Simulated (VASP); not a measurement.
The system is SrCa.

```
Sr Ca
1.0
     4.48648    0.00000    0.00000
     0.00000    4.48648    0.00000
     0.00000    0.00000    4.48648
Sr Ca
1 1
Cartesian
  2.2432 2.2432 2.2432
  0.0000 0.0000 0.0000
```

The cell isn't the ideal one: Mg -> Ca on all its sites, in the parent's cell.

* Program: VASP 6.6.1
* Task: relaxation of cell and atoms
* Functional: PBE
* Potentials or basis: VASP PAW PBE potentials, release 64 (Sr_sv, Ca_sv)
* Cutoff: 600 eV
* k mesh: 10 × 10 × 10
* Occupations: gaussian, width 0.1 eV
* Spin: no spin polarisation

At the start: pressure 0.9 GPa; volume 45.15 Å³/atom.

Task: Where does the relaxation end?

Result: Over 3 steps the energy falls by 7.1 meV/atom and the volume is 47.98 Å³/atom (+6.3 %); space group Pm-3m (No. 221, to 0.05 Å).

The path:
```tsv
step	energy change (eV)	largest force (eV/Å)	pressure (GPa)	volume (Å³)
1	0.0000	0.0000	0.87	90.31
2	-0.0119	0.0000	0.32	93.55
3	-0.0141	0.0000	-0.02	95.95
```

Final structure:
```
Sr Ca
1.0
     4.57814    0.00000    0.00000
     0.00000    4.57814    0.00000
     0.00000    0.00000    4.57814
Sr Ca
1 1
Direct
  0.50000 0.50000 0.50000
  0.00000 0.00000 0.00000
```

Run time: the PBE cell relaxation behind this (2 atoms in its input) took 1.8 min of wall time on one MPI rank of AMD EPYC 9R45 (Zen 5). Launch command: `mpirun -np 1 vasp_std > vasp.out`. The host was shared, so the time is rough.
